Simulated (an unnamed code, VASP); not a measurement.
# SnS2 (Berndtite-2T): VASP beside the unnamed code, part 2 of 2

Aim: how closely do two programs agree when they are given the same cell, functional and k mesh? The cell is taken from a series of runs on this material, whose earlier steps may have relaxed, scaled, displaced or heated it; both programs get it as it stands.

VASP 6.6.1 and the unnamed code.

So far: The starting structure; VASP: zone-centre phonons, PBE with D3(BJ).

## Step 3: unnamed code: zone-centre phonons, PBE with D3(BJ)

Level of this step: the unnamed code beside VASP: Kohn-Sham DFT, plane waves, PBE with D3(BJ) (unnamed code).

The unnamed code runs on its PAW soft_1 files.

The same cell, functional and mesh now go to the unnamed code, which takes its cutoff from its data sets.

File input.yaml:

```yaml
crystal:
  lattice:
    - [3.6620217931, 0.0, 0.0]
    - [-1.8310108965, 3.171403902, 0.0]
    - [0.0, 0.0, 5.9808483281]
  atoms:
    - { symbol: S, position: [0.3333333337, 0.6666666663, 0.2482689317] }
    - { symbol: S, position: [0.6666666663, 0.3333333337, 0.7517310683] }
    - { symbol: Sn, position: [0.0, 0.0, 0.0] }
kpoints:
  mp_grid: { grid: [12, 12, 8] }
hamiltonian:
  xc: pbe
  dispersion: d3bj
  pseudopotentials: { kind: paw, paw: { folder: soft_1 } }
scf:
  occupations: { method: fixed }
output:
  eigenvalues: true
phonons:
  method: dfpt
  dielectric: true
  rigid_motions: translations
```

On the command line:

```console
> dft run input.yaml --threads 4 --pin off --max-ram 10240MiB --backend cpu --events-out ev --progress --plain --runs-dir out
```

Numbers of over 12 decimals in the logs are rounded to 6 here.

The log of the run:

```text
Engine: dft, aarch64-unknown-linux-gnu
Pseudopotentials: kind: paw
Pseudopotential: S, paw, valence charge 6, recommended cutoff 420 eV (normal), soft_1/S.paw
Pseudopotential: Sn, paw, valence charge 14, recommended cutoff 420 eV (normal), soft_1/Sn.paw
Functional definition: PBE
  parameter kappa = 0.804
  parameter beta = 0.066725
  exchange = pbe_x(kappa = kappa, mu = beta*pi^2/3)
  correlation = pbe_c(beta = beta)
Crystal: 3 atoms, lattice volume = 69.460 Å³
Basis set: ecut = 420 eV, 1351 PW (Γ), exchange–correlation on 50×50×80 points (8 copies of the dense FFT grid, shifted against one another)
Bands: 17, of which v1, the nominal top of the filled ones, is band 13 counted from 1 (12 counted from 0)
Symmetry: 12 space group operations
k-points: 320 of 1152 (irreducible under 2 space group operations, time reversal used)
Non-local potential: S, projectors of the file, l = 0: 2, l = 1: 2, l = 2: 1
Non-local potential: Sn, projectors of the file, l = 0: 2, l = 1: 2, l = 2: 2, l = 3: 1
PAW form: soft (Blöchl's): semilocal exchange-correlation on the pseudo side does not see the compensation charge
PAW one-centre angular grid: S, 110 points (default); XC on 64 Gauss nodes
PAW one-centre angular grid: Sn, 590 points (default); XC on 64 Gauss nodes
Initial density: superposition of atomic densities (chi_scale 0.1, normalization cell, long waves kept (reshape's long-wave potential 0.09 eV rms))
Initial wavefunctions: pseudopotential atomic-orbital guess
Functional: x = pbe(κ = 0.804, μ = 0.219515), c = pbe(β = 0.066725)
SCF iter   1: F=—  HF=-7830.676223 eV  |F-HF|=—  |Δ(HF+E_count)|=         —  Δρ=3.18e-2  dr2=8.21e-1  ethr=3.10e-3  ⟨swp⟩=5.0  Hψ=26850  notcnv=0  defer=617
preconditioner: auto → Resta (q_TF=auto, 2.316 Å⁻¹)  ε∞=3.0  [insulator: Δε(μ)=1.572 eV  Ē_g=16.148 eV  n_scr=22 (ndim 8)  ℏωp=22.7 eV  f_vac=0.009  ε∞_Penn≈3.0]
SCF iter   2: F=—  HF=-7830.493092 eV  |F-HF|=—  |Δ(HF+E_count)|=   1.83e-1  Δρ=1.65e-2  dr2=1.83e-1  ethr=3.10e-3  ⟨swp⟩=2.0  Hψ=8508  notcnv=0  defer=576
SCF iter   3: F=—  HF=-7830.471003 eV  |F-HF|=—  |Δ(HF+E_count)|=   2.21e-2  Δρ=3.15e-3  dr2=5.45e-3  ethr=7.05e-4  ⟨swp⟩=2.0  Hψ=7725  notcnv=0  defer=628
SCF iter   4: F=—  HF=-7830.473209 eV  |F-HF|=—  |Δ(HF+E_count)|=   2.21e-3  Δρ=9.06e-4  dr2=1.04e-3  ethr=2.10e-5  ⟨swp⟩=3.6  Hψ=11079  notcnv=0  defer=635
SCF iter   5: F=—  HF=-7830.472910 eV  |F-HF|=—  |Δ(HF+E_count)|=   2.98e-4  Δρ=2.72e-4  dr2=9.41e-5  ethr=4.02e-6  ⟨swp⟩=2.1  Hψ=10211  notcnv=0  defer=635
SCF iter   6: F=—  HF=-7830.472986 eV  |F-HF|=—  |Δ(HF+E_count)|=   7.60e-5  Δρ=1.76e-4  dr2=5.47e-5  ethr=3.62e-7  ⟨swp⟩=2.8  Hψ=9541  notcnv=0  defer=635
SCF iter   7: F=—  HF=-7830.472975 eV  |F-HF|=—  |Δ(HF+E_count)|=   1.19e-5  Δρ=6.95e-5  dr2=5.62e-6  ethr=2.11e-7  ⟨swp⟩=2.0  Hψ=6701  notcnv=0  defer=231
SCF iter   8: F=—  HF=-7830.472975 eV  |F-HF|=—  |Δ(HF+E_count)|=   1.36e-7  Δρ=8.70e-6  dr2=6.81e-8  ethr=2.16e-8  ⟨swp⟩=2.0  Hψ=7358  notcnv=0  defer=12
SCF iter   9: F=—  HF=-7830.472975 eV  |F-HF|=—  |Δ(HF+E_count)|=   3.42e-7  Δρ=2.37e-6  dr2=7.22e-9  ethr=2.62e-10  ⟨swp⟩=2.5  Hψ=9385  notcnv=0  defer=9
SCF iter  10: F=—  HF=-7830.472975 eV  |F-HF|=—  |Δ(HF+E_count)|=   7.97e-9  Δρ=3.05e-7  dr2=1.08e-10  ethr=2.78e-11  ⟨swp⟩=2.9  Hψ=9999  notcnv=0  defer=9
SCF iter  11: F=-7830.472975 eV  HF=-7830.472975 eV  |F-HF|=4.55e-12  |Δ(HF+E_count)|=  1.45e-10  Δρ=5.84e-8  dr2=2.83e-12  ethr=1.00e-12  ⟨swp⟩=9.9  Hψ=38336  notcnv=0
SCF 1 converged in 11 iterations: F = -7830.472975 eV  dr2 = 2.83e-12
  greatest PAW one-centre occupation: 0.993 electrons in one spin orbital (limit 2), on the Sn atom at site 2 (counted from 0), in its partial waves of l = 2
DFPT response loops at Γ: preconditioner auto → Resta (q_TF=auto, 2.316 Å⁻¹)  ε∞=6.5 (no band partly filled); β = 1.00, the filter's whole step (`scf.mixing.beta` (0.50) is not read by the response loops at its default; to damp them type it under 1.00, their step now; it binds the ground state too); Broyden in place of MSR1
── the response to a field inside a basis, on 12×12×8 k-points: an SCF that follows is theirs, and a resumed run solves both again ──
Bands: 14, of which v1, the nominal top of the filled ones, is band 13 counted from 1 (12 counted from 0)
k-points: 312 of 1152 (irreducible under 4 space group operations)
Initial density: handed on by an earlier stage of this run
Initial wavefunctions: pseudopotential atomic-orbital guess (no wavefunctions were taken with the density)
Eigensolver: Dense (312 Hₖ)
SCF iter   1: F=—  HF=-7830.463279 eV  |F-HF|=—  |Δ(HF+E_count)|=         —  Δρ=1.05e-4  dr2=1.38e-6  ethr=1.00e-1
preconditioner: auto → Resta (q_TF=auto, 2.316 Å⁻¹)  ε∞=3.9  [insulator: Δε(μ)=1.418 eV  Ē_g=13.382 eV  n_scr=22 (ndim 8)  ℏωp=22.7 eV  f_vac=0.027  ε∞_Penn≈3.9]
SCF iter   2: F=—  HF=-7830.463282 eV  |F-HF|=—  |Δ(HF+E_count)|=   2.82e-6  Δρ=5.59e-5  dr2=4.46e-7  ethr=5.33e-9
SCF iter   3: F=-7830.463283 eV  HF=-7830.463283 eV  |F-HF|=8.16e-9  |Δ(HF+E_count)|=   1.19e-6  Δρ=6.75e-6  dr2=1.88e-8  ethr=1.72e-9
SCF 1 converged in 3 iterations: F = -7830.463283 eV  dr2 = 1.88e-8
DFPT response loops at Γ: mixed as the last ones told, above
SCF converged after 11 iterations
Free energy (F): -7830.472975 eV
Harris-Foulkes:  -7830.472975 eV  (|F-HF|=4.55e-12)
Internal energy: -7830.472975 eV  (E = F + TS)
E sigma→0 (E₀):  -7830.472975 eV
Fermi energy:    6.216049 eV
--- Per-component energies (eV) ---
  E_band       = -124.863796
  E_kinetic    = 379.015907
  E_local      = -1791.763108  (includes V_loc(G=0)·N_el)
  E_nonlocal   = 214.423557
  E_hartree    = 832.044694
  E_xc         = -302.377818
  E_vxc        = -244.157340  (∫ρ·V_xc dr)
  E_paw        = -5589.105725  (= ΣΔE_a)
  E_vpaw       = -346.472465  (= ΣTr[D̂ρ^β])
  E_aug_tail   = 0.000291  (compensation charges beyond the density's cutoff)
  E_ewald      = -1571.753488
  E_disp       = -0.957285  (pairwise vdW)
  E_smearing   = -0.000000  (= −TS)
  E_closure    = 0.000000  (closes the sum)
  Σ components = -7830.472975   (vs F -7830.472975, Δ=0.00e0)
--- Band table (eV; the first three rows and the last of 320) ---
  k-point 0: bands = [... 9 lower, 5.6498, 5.9265, 5.9265, 6.1867, 8.1158, 9.9256, 11.6629, 11.6629]
  k-point 1: bands = [... 9 lower, 5.6348, 5.8756, 5.9476, 5.9476, 8.3555, 9.9353, 11.6283, 11.6283]
  k-point 2: bands = [... 9 lower, 5.6052, 5.6052, 5.9923, 5.9923, 8.7842, 9.9569, 11.5472, 11.5472]
  k-point 319: bands = [... 9 lower, 2.7908, 3.5956, 5.5914, 5.8314, 8.9888, 11.4495, 12.1150, 13.0001]
--- Phonons (Γ-DFPT): 4 representative perturbations + reference, on 320 of 1152 k-points (Σ response iterations 12) ---
  k mesh reduced under 2 symmetry operations, with k and −k counted as one. Each operation leaves every solved perturbation unchanged. A smaller set is not considered because the run solves the response to a homogeneous field
  ASR residual: 8.461e-5 → 0.000e0 eV/Å²; symmetrization residual: 7.074e-6 eV/Å²
  pairwise dispersion correction: d3bj (s6 = 1.0, s8 = 0.7875, a1 = 0.4289, a2_bohr = 4.4407), with the weights of each atom's references fixed at the reference crystal's, and the forces and stress that the weights' published response gives there kept as a pressure on the atom's counted neighbours (hamiltonian.dispersion)
  ASR residual per site (eV/Å²): 8.46e-5 8.46e-5 6.35e-5
  Γ frequencies (cm⁻¹): 0.00 0.00 0.00 200.85 200.85 200.98 200.98 305.88 336.10
  ε∞ (high-frequency dielectric tensor):
        8.433956    -0.000000     0.000000
       -0.000000     8.433956    -0.000000
        0.000000    -0.000000     5.889571
  ε⁰ (static dielectric tensor: ions relaxed, cell fixed):
       18.600741    -0.000000     0.000000
       -0.000000    18.600741    -0.000000
        0.000000    -0.000000     6.359414
  ε⁰ − ε∞ (ionic part):
       10.166785    -0.000000    -0.000000
       -0.000000    10.166785    -0.000000
       -0.000000    -0.000000     0.469843
  softest optical mode at Γ: 200.85 cm⁻¹; the repairs (sum rule, projections) moved no ω² at Γ by more than (1.12 cm⁻¹)²
  Born effective charges Z* (e; rows j = field, columns β = displacement):
    site 0:
        -2.45473    0.00000   -0.00000
         0.00000   -2.45473    0.00000
        -0.00000    0.00000   -0.88304
    site 1:
        -2.45473    0.00000   -0.00000
         0.00000   -2.45473    0.00000
        -0.00000    0.00000   -0.88304
    site 2:
         4.90947   -0.00000    0.00000
        -0.00000    4.90947   -0.00000
         0.00000   -0.00000    1.76609
  Z* charge neutrality: 2.502e-3 e pre-enforcement
  solved inside a basis spanned on kpoints, on 12×12×8 k-points, its susceptibility summed on 16×16×8: ε∞ is read to err by 3.5e-2, Z* by 2.5e-2 e (field_mesh: kpoints solves on kpoints); Z* is corrected for what the basis lacks
  optical modes at Γ without the LO–TO term, one row a degenerate level:
      ω (cm⁻¹)  modes    IR ((D/Å)²/amu)
        200.85      2            26.7133
        200.98      2             0.0000
        305.88      1             0.0000
        336.10      1             1.7284
  optical modes at Γ + LO–TO along q̂ = [1.0000, 0.0000, 0.0000]:
      ω (cm⁻¹)  modes    IR ((D/Å)²/amu)
        200.85      1            13.3567
        200.98      2             0.0000
[...]
optical modes at Γ + LO–TO along q̂ = [0.0000, 1.0000, 0.0000]:
      ω (cm⁻¹)  modes    IR ((D/Å)²/amu)
[...]
200.98      2             0.0000
        298.28      1            13.3567
        305.88      1             0.0000
        336.10      1             1.7284
  optical modes at Γ + LO–TO along q̂ = [0.0000, 0.0000, 1.0000]:
      ω (cm⁻¹)  modes    IR ((D/Å)²/amu)
        200.85      2            26.7133
        200.98      2             0.0000
        305.88      1             0.0000
        349.24      1             1.7284
```

Elapsed: 1.8 min, on 4 threads of Arm Neoverse V2, shared host; peak memory 1.6 GiB.

## Step 4: Comparison

Known differences besides the potentials themselves: fixed occupations in the unnamed code, narrow Gaussian smearing in VASP; the cutoff is 420 eV in the unnamed code and 500 eV in VASP; the unnamed code takes the dispersion share of the force constants at frozen C6 weights, VASP differentiates the full forces; VASP uses finite displacements, the unnamed code perturbation theory. Total energies have different zeros and are not compared.

Both answers:

```csv
quantity,unnamed code,VASP,difference
optical mode 1 to 2 (cm⁻¹),200.8,199.5,+0.67 %
optical mode 3 to 4 (cm⁻¹),201.0,199.9,+0.56 %
optical mode 5 (cm⁻¹),305.9,306.0,-0.04 %
optical mode 6 (cm⁻¹),336.1,336.5,-0.12 %
```

Modes are paired by rising frequency, not by their patterns, so a pair may set unlike modes beside each other; they are those without the splitting of longitudinal modes.

## Step 5: Outcome

```
r.m.s. difference of the optical zone-centre modes, each program's sorted by frequency (zone-centre phonons, PBE with D3(BJ)) : 1.0 cm⁻¹
difference in optical mode 1 to 2 (zone-centre phonons, PBE with D3(BJ))                                                      : +0.7 %
```

The r.m.s. difference of the optical zone-centre modes, each program's sorted by frequency is 1.0 cm⁻¹ (zone-centre phonons, PBE with D3(BJ)). Among the rows given in per cent, the largest difference of the zone-centre phonons, PBE with D3(BJ) pair is in optical mode 1 to 2, +0.7 %. Such differences can come from data sets, numerical settings and the points named under the comparisons, not from the functional's error against experiment.

[Lines on the potential files, build, host, timing and source positions are cut from VASP's logs without a mark.]

[Logs are printed without paths, hosts, clocks, repeated set-up lines and the standing remarks that a program may print on its own settings, such as how far it seeks lower states.]

[Hosts, paths, dates, database ids (printed as entryN), source tags and the programs' standing remarks are cut or masked in the printed files.]

[VASP runs that did not converge can be left out without a line of their own.]
